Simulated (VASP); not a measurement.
Input of a VASP 6.6.1 run:

Contents of INCAR:

```
PREC = Accurate
ENCUT = 520
EDIFF = 1E-6
ISMEAR = 0
SIGMA = 0.1
LREAL = F
LASPH = T
NELM = 60
ALGO = Normal
ISIF = 2
LWAVE = F
LCHARG = T
GGA = PS
LELF = T
LVHAR = T
NBANDS = 34
```

Contents of KPOINTS:

```
Automatic mesh
0
Gamma
  7 6 3
```

The input POSCAR:

```
TiClO
1.0
    3.3800000000      0.0000000000      0.0000000000
    0.0000000000      3.7900000000      0.0000000000
    0.0000000000      0.0000000000      8.0300000000
Ti Cl O
2 2 2
Direct
    0.0000000000      0.5000000000      0.1220000000
    0.5000000000      0.0000000000      0.8780000000
    0.5000000000      0.5000000000      0.3200000000
    0.0000000000      0.0000000000      0.6800000000
    0.5000000000      0.5000000000      0.9350000000
    0.0000000000      0.0000000000      0.0650000000
```

Potentials or basis: VASP PAW PBE potentials, release 64 (Ti_sv, Cl, O).

Launch:

```console
$ cat potpaw_PBE.64/Ti_sv/POTCAR potpaw_PBE.64/Cl/POTCAR potpaw_PBE.64/O/POTCAR > POTCAR
$ mpirun -np 1 vasp_std > vasp.out
```

(1) What does it give for the band gap on the k mesh?

(2) Predict the largest force.

Results:

(1) zero (bands 25 and 26 overlap by 0.77 eV).

(2) 1.773 eV/Å.

Caveat: the PAW data sets were made with another functional, which shifts forces and pressure a little; semilocal functionals often make such compounds metallic where correlation or magnetic order opens a gap, which also shifts bond lengths.

Cost: the PBEsol single point behind this (6 atoms in its input) took 2.5 min of wall time on one MPI rank of Intel Xeon 8259CL. The host was shared with other jobs.
